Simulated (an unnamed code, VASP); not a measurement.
# Cross-check of LiBH4 between VASP and the unnamed code, part 2 of 2

One calculation is typed for both programs; each brings its own data sets. How far apart do they land? The cell is taken from a series of runs on this material, whose earlier steps may have relaxed, scaled, displaced or heated it; both programs get it as it stands.

VASP 6.6.1 and the unnamed code.

So far. Step 2 (VASP: single point, PBE0): The run ends at a pressure of -0.74 GPa, with forces up to 0.14 eV/Å.

### 3. The unnamed code: single point, PBE0

Level of this step: the unnamed code beside VASP: Kohn-Sham DFT, plane waves, PBE0 (unnamed code).

The unnamed code runs on its default PAW (the set named soft_2) files.

The same cell, functional and mesh now go to the unnamed code, which takes its cutoff from its data sets.

input.yaml reads:

```yaml
crystal:
  lattice:
    - [6.395167, 0.0, 0.0]
    - [0.0, 2.815843, 2.789496]
    - [0.0, -2.815843, 2.789496]
  atoms:
    - { symbol: Li, position: [0.5, 0.005481, 0.005481] }
    - { symbol: Li, position: [0.0, 0.005481, 0.005481] }
    - { symbol: B, position: [0.75, 0.514749, 0.981264] }
    - { symbol: B, position: [0.25, 0.981264, 0.514749] }
    - { symbol: H, position: [0.594836, 0.52733, 0.163225] }
    - { symbol: H, position: [0.405164, 0.163225, 0.52733] }
    - { symbol: H, position: [0.905164, 0.52733, 0.163225] }
    - { symbol: H, position: [0.094836, 0.163225, 0.52733] }
    - { symbol: H, position: [0.75, 0.738911, 0.773245] }
    - { symbol: H, position: [0.25, 0.773245, 0.738911] }
    - { symbol: H, position: [0.75, 0.256414, 0.810946] }
    - { symbol: H, position: [0.25, 0.810946, 0.256414] }
kpoints:
  mp_grid: { grid: [2, 4, 4] }
  band_path:
    path:
      - [0.0, 0.0, 0.0]
      - [0.0, 0.5, -0.5]
      - [0.0, 0.5046564634, -0.4953435366]
      - [0.0, 0.4953435366, 0.4953435366]
      - [0.5, 0.0, 0.0]
      - [0.5, 0.4953435366, 0.4953435366]
      - [0.5, 0.5046564634, -0.4953435366]
      - [0.5, 0.5, -0.5]
      - [0.0, 0.0, 0.3333333333]
    npoints: 1
hamiltonian:
  xc: pbe0
scf:
  occupations: { method: fixed }
  n_extra_bands: 8
output:
  eigenvalues: true
```

On the command line:

```console
$ dft run input.yaml --threads 3 --pin off --max-ram 64512MiB --backend cuda --devices 1 --max-vram 24GiB --events-out ev --progress --plain --runs-dir out
```

Numbers of over 12 decimals in the logs are rounded to 6 here.

The log of the run:

```text
scf.n_extra_bands = 8 over 10 filled bands (N_el = 20.0): the run solves 18 bands
GPUs: using 1 of 1 available (devices: 1).
Engine: dft, x86_64-unknown-linux-gnu
Pseudopotentials: kind: paw
Pseudopotential: Li, paw, valence charge 3, recommended cutoff 420 eV (normal), Li.paw
Pseudopotential: B, paw, valence charge 3, recommended cutoff 420 eV (normal), B.paw
Pseudopotential: H, paw, valence charge 1, recommended cutoff 420 eV (normal), H.paw
Functional definition: PBE0
  parameter a = 0.25
  parameter kappa = 0.804
  parameter beta = 0.066725
  exchange = (1 - a)*pbe_x(kappa = kappa, mu = beta*pi^2/3) + a*exact_x
  correlation = pbe_c(beta = beta)
davidson cushion auto → on  (no smearing: the cushion is to keep the highest requested band from converging to the state above it; pin scf.eigensolver.cushion to override)
device memory: the entry about to start is reckoned to put 0.7 GiB on a device that reports 69.7 GiB free (of which the cap on the GPU budget leaves the run 24.0 GiB)
GPU FFT provider: cuFFT
GPU libraries: cuBLAS 13.8.2, cuFFT 12.4.0, cuSOLVER 12.3.4
Crystal: 12 atoms, lattice volume = 100.465 Å³
Basis set: ecut = 420 eV, 1981 PW (Γ)
Bands: 18, of which v1, the nominal top of the filled ones, is band 10 counted from 1 (9 counted from 0)
Symmetry: 4 space group operations
Space group: Ama2 (ITA 40), of the structure as read, at distance tolerance 4.6e-5 Å
k-points: 14 of 32 (time reversal used)
Non-local potential: Li, projectors of the file, l = 0: 3, l = 1: 2, l = 2: 1
Non-local potential: B, projectors of the file, l = 0: 2, l = 1: 2, l = 2: 1
Non-local potential: H, projectors of the file, l = 0: 2, l = 1: 1
PAW form: soft (Blöchl's): semilocal exchange-correlation on the pseudo side does not see the compensation charge
PAW frozen core: B, regenerated for the run's functional, and the local potential with it (the file was generated under x = pbe(κ = 0.804, μ = 0.219515), c = pbe(β = 0.066725))
PAW one-centre angular grid: Li, 110 points (default); XC on 64 Gauss nodes
PAW one-centre angular grid: B, 110 points (default); XC on 64 Gauss nodes
PAW one-centre angular grid: H, 110 points (default); XC on 64 Gauss nodes
Initial density: superposition of atomic densities (neutral atoms: chi_scale 0, normalization atom), corrected by the library's trained network
Initial wavefunctions: pseudopotential atomic-orbital guess
GPU buffer pool allocated for 32805 grid points (all kernels)
GPU transforms: local potential and band sums: pruned to the plane-wave sphere, on 45×27×27
Functional: x = pbe(κ = 0.804, μ = 0.219515), c = pbe(β = 0.066725), warm-up for x = 0.75 pbe(κ = 0.804, μ = 0.219515) + 0.25 exact, c = pbe(β = 0.066725)
SCF iter   1: F=—  HF=-851.969537 eV  |F-HF|=—  |Δ(HF+E_count)|=         —  Δρ=1.04e-3  dr2=6.97e-4  ethr=1.77e-3  ⟨swp⟩=2.0  Hψ=1986  notcnv=0
preconditioner: auto → none  [insulator: Δε(μ)=5.424 eV  Ē_g=11.498 eV  n_scr=16 (ndim 8)  ℏωp=14.8 eV  f_vac=0.017]
SCF iter   2: F=-851.970400 eV  HF=-851.970162 eV  |F-HF|=2.39e-4  |Δ(HF+E_count)|=   6.25e-4  Δρ=4.85e-4  dr2=1.39e-4  ethr=3.49e-6  ⟨swp⟩=4.1  Hψ=705  notcnv=0  defer=1
SCF 1 stopped early in 2 iterations: F = -851.970400 eV  dr2 = 1.39e-4
  greatest PAW one-centre occupation: 1.000 electrons in one spin orbital (limit 2), on the Li atom at site 0 (counted from 0), in its partial waves of l = 0
device memory: the entry about to start is reckoned to put 1.3 GiB on a device that reports 69.6 GiB free (of which the cap on the GPU budget leaves the run 24.0 GiB)
GPU FFT provider: cuFFT
GPU libraries: cuBLAS 13.8.2, cuFFT 12.4.0, cuSOLVER 12.3.4
Initial density: handed on by an earlier stage of this run
Initial wavefunctions: those handed on with the density
GPU buffer pool allocated for 32805 grid points (all kernels)
GPU transforms: local potential and band sums: pruned to the plane-wave sphere, on 45×27×27
Functional: x = 0.75 pbe(κ = 0.804, μ = 0.219515) + 0.25 exact, c = pbe(β = 0.066725)
Exchange kernel: α = 0.2500, full range, Wigner–Seitz truncation, v(0) = 7428.5193 eV·Å³, q-mesh 2×4×4, nearest image of the exchange supercell L = 12.79 Å, pair-density grid 30×20×20, without the augmentation charges, whose exchange is taken in its separable form by FFT convolution over the k-point mesh (sized by the pseudopotential files, 45×27×27 at the most), smooth part of the exact exchange by density-matrix convolution in up to 1.66 GiB of GPU memory as planned if the GPU has room (build and FFT work areas not counted)
Frozen-core exchange: fock
SCF iter   1: F=—  HF=-852.941076 eV  |F-HF|=—  |Δ(HF+E_count)|=         —  Δρ=2.38e-3  dr2=3.59e-3  ethr=6.97e-6  ⟨swp⟩=7.4  Hψ=1314  notcnv=0
preconditioner: auto → none  [insulator: Δε(μ)=7.312 eV  Ē_g=13.895 eV  n_scr=16 (ndim 8)  ℏωp=14.8 eV  f_vac=0.016]
SCF iter   2: F=—  HF=-852.939792 eV  |F-HF|=—  |Δ(HF+E_count)|=   1.28e-3  Δρ=1.04e-3  dr2=9.56e-4  ethr=6.97e-6  ⟨swp⟩=3.0  Hψ=748  notcnv=0
SCF iter   3: F=—  HF=-852.943971 eV  |F-HF|=—  |Δ(HF+E_count)|=   4.18e-3  Δρ=4.94e-4  dr2=1.89e-4  ethr=2.40e-6  ⟨swp⟩=3.9  Hψ=812  notcnv=0
iter 4 solved again at ethr=1.51e-8 eV; its pass at ethr=8.68e-7 eV (dr2=3.03e-6 eV) is discarded
SCF iter   4: F=—  HF=-852.943911 eV  |F-HF|=—  |Δ(HF+E_count)|=   5.96e-5  Δρ=5.70e-5  dr2=1.24e-5  ethr=1.51e-8  ⟨swp⟩=3.8  Hψ=1368  notcnv=0
eigensolver tolerance schedule: the retry pair's looser diagonalisation over-reported the residual by 0.15 of it (diagonalisation noise at 0.15 of the residual, at the tolerance the schedule requests for it); recorded, not acted on — ethr = c·dr2/N_el stays at c = 1.0e-1
SCF iter   5: F=-852.943970 eV  HF=-852.943972 eV  |F-HF|=1.75e-6  |Δ(HF+E_count)|=   6.07e-5  Δρ=6.71e-5  dr2=4.08e-6  ethr=1.32e-8  ⟨swp⟩=4.6  Hψ=855  notcnv=0
SCF 2 stopped early in 5 iterations: F = -852.943970 eV  dr2 = 4.08e-6
  greatest PAW one-centre occupation: 0.999 electrons in one spin orbital (limit 2), on the Li atom at site 1 (counted from 0), in its partial waves of l = 0
hybrid outer 1: dexx = +4.709e-3 eV, tail = 1.60e-5 eV
GPU FFT provider: cuFFT
GPU libraries: cuBLAS 13.8.2, cuFFT 12.4.0, cuSOLVER 12.3.4
GPU buffer pool allocated for 32805 grid points (all kernels)
GPU transforms: local potential and band sums: pruned to the plane-wave sphere, on 45×27×27
Exchange kernel: α = 0.2500, full range, Wigner–Seitz truncation, v(0) = 7428.5193 eV·Å³, q-mesh 2×4×4, nearest image of the exchange supercell L = 12.79 Å, pair-density grid 30×20×20, without the augmentation charges, whose exchange is taken in its separable form by FFT convolution over the k-point mesh (sized by the pseudopotential files, 45×27×27 at the most), smooth part of the exact exchange by density-matrix convolution in up to 1.66 GiB of GPU memory as planned if the GPU has room (build and FFT work areas not counted)
Frozen-core exchange: fock
SCF iter   1: F=—  HF=-852.944079 eV  |F-HF|=—  |Δ(HF+E_count)|=         —  Δρ=2.48e-5  dr2=5.67e-7  ethr=4.00e-7  ⟨swp⟩=2.2  Hψ=564  notcnv=0
preconditioner: auto → none  [insulator: Δε(μ)=7.344 eV  Ē_g=13.910 eV  n_scr=16 (ndim 8)  ℏωp=14.8 eV  f_vac=0.016]
iter 2 solved again at ethr=2.40e-10 eV; its pass at ethr=2.77e-9 eV (dr2=4.79e-8 eV) is discarded
SCF iter   2: F=-852.944079 eV  HF=-852.944079 eV  |F-HF|=8.78e-11  |Δ(HF+E_count)|=   8.05e-8  Δρ=9.39e-6  dr2=6.07e-8  ethr=2.40e-10  ⟨swp⟩=2.2  Hψ=1413  notcnv=0
SCF 3 converged in 2 iterations: F = -852.944079 eV  dr2 = 6.07e-8
hybrid outer 2: dexx = +1.115e-7 eV, tail = 1.32e-7 eV, Δε = 1.16e-3 eV (about 1.63e-4 eV left of the loop's levels)
device memory: the entry about to start is reckoned to put 0.4 GiB on a device that reports 71.0 GiB free (of which the cap on the GPU budget leaves the run 24.0 GiB)
NSCF: frozen V_eff on 9 k-points, pencils in batches of 32, up to order 80
hybrid SCF converged: 2 outer / 7 inner (+2 warm-up), last move |dexx| = 1.11e-7 eV, tail = 1.32e-7 eV
Stability not checked: this state was not tested for a lower state beside it, because the functional holds exact exchange (a hybrid, or Hartree-Fock), whose exchange loop this test does not read (fock_operator; see scf.lower_state_search)
Free energy (F): -852.944079 eV
Frozen-core exchange: fock
Harris-Foulkes:  -852.944079 eV  (|F-HF|=8.78e-11)
Internal energy: -852.944079 eV  (E = F + TS)
E sigma→0 (E₀):  -852.944079 eV
Fermi energy:    -3.392261 eV
--- Per-component energies (eV) ---
  E_band       = -296.489806
  E_kinetic    = 254.944126
  E_local      = -567.946578  (includes V_loc(G=0)·N_el)
  E_nonlocal   = -31.494023
  E_hartree    = 162.513458
  E_xc         = -123.343660
  E_vxc        = -153.937630  (∫ρ·V_xc dr)
  E_exx        = -56.856550  (= α·E_x^exact, valence–valence)
  E_paw        = -184.159430  (= ΣΔE_a)
  E_vpaw       = -9.360024  (= ΣTr[D̂ρ^β])
  E_aug_tail   = -0.010340  (compensation charges beyond the density's cutoff)
  E_ewald      = -306.565537
  E_core_change = -0.025545  (= ΣΔE_core)
  E_smearing   = -0.000000  (= −TS)
  E_closure    = 0.000000  (closes the sum)
  Σ components = -852.944079   (vs F -852.944079, Δ=2.27e-13)
--- Band table (eV; the first three rows and the last of 14) ---
  k-point 0: bands = [... 6 lower, -4.2922, -3.6463, -3.5593, -3.4768, 4.9142, 5.9940, 7.2798, 7.5454, ... 4 higher]
  k-point 1: bands = [... 6 lower, -4.5988, -3.9295, -3.9121, -3.3923, 5.5472, 6.7465, 7.2131, 7.9325, ... 4 higher]
  k-point 2: bands = [... 6 lower, -5.0913, -4.4035, -3.7129, -3.4009, 6.3639, 7.0296, 7.1526, 7.3548, ... 4 higher]
  k-point 13: bands = [... 6 lower, -5.0018, -5.0018, -4.3933, -4.3933, 4.7885, 4.7885, 7.4796, 7.4796, ... 4 higher]
```

It took 21 s on 1 × NVIDIA H100 80GB HBM3 (shared by up to 3 runs) with 3 threads of AMD EPYC 7R13 (Zen 3), shared host.

In the SCF lines HF is the Harris–Foulkes energy and dr2 the Hartree energy of the density residual, in eV; the loop may stop once dr2 is under the threshold and the program's other checks hold. Hψ counts applications of the Hamiltonian.

### 4. Side by side

Known differences besides the potentials themselves: exact exchange at q = 0 is treated differently, which shows on coarse meshes; VASP keeps PBE cores, the unnamed code makes them for the functional; fixed occupations in the unnamed code, narrow Gaussian smearing in VASP; the cutoff is 420 eV in the unnamed code and 650 eV in VASP; VASP takes a coarser grid for exact exchange (PRECFOCK = Fast). Total energies have different zeros and are not compared.

The two programs side by side:

| quantity | unnamed code | VASP | difference |
| --- | --- | --- | --- |
| gap on the k mesh (eV) | 7.344 | 7.356 | -0.012 |

A gap on the mesh is an upper bound, since the band edges may lie between its points.

### 5. Outcome

```yaml
difference_in_gap_on_the_k_mesh_single_point_pbe0: -0.012 eV
```

**Reading.** The difference in gap on the k mesh is -0.012 eV (single point, PBE0), within the 0.08 eV picked in this series as the mark of a large difference. How closely two codes agree says nothing of how well the functional describes the real material.

[Lines on the potential files, build, host, timing and source positions are cut from VASP's logs without a mark.]

[Logs are printed without paths, hosts, clocks, repeated set-up lines and the standing remarks that a program may print on its own settings, such as how far it seeks lower states.]

[Hosts, paths, dates, database ids (printed as entryN), source tags and the programs' standing remarks are cut or masked in the printed files.]

[VASP runs that did not converge can be left out without a line of their own.]
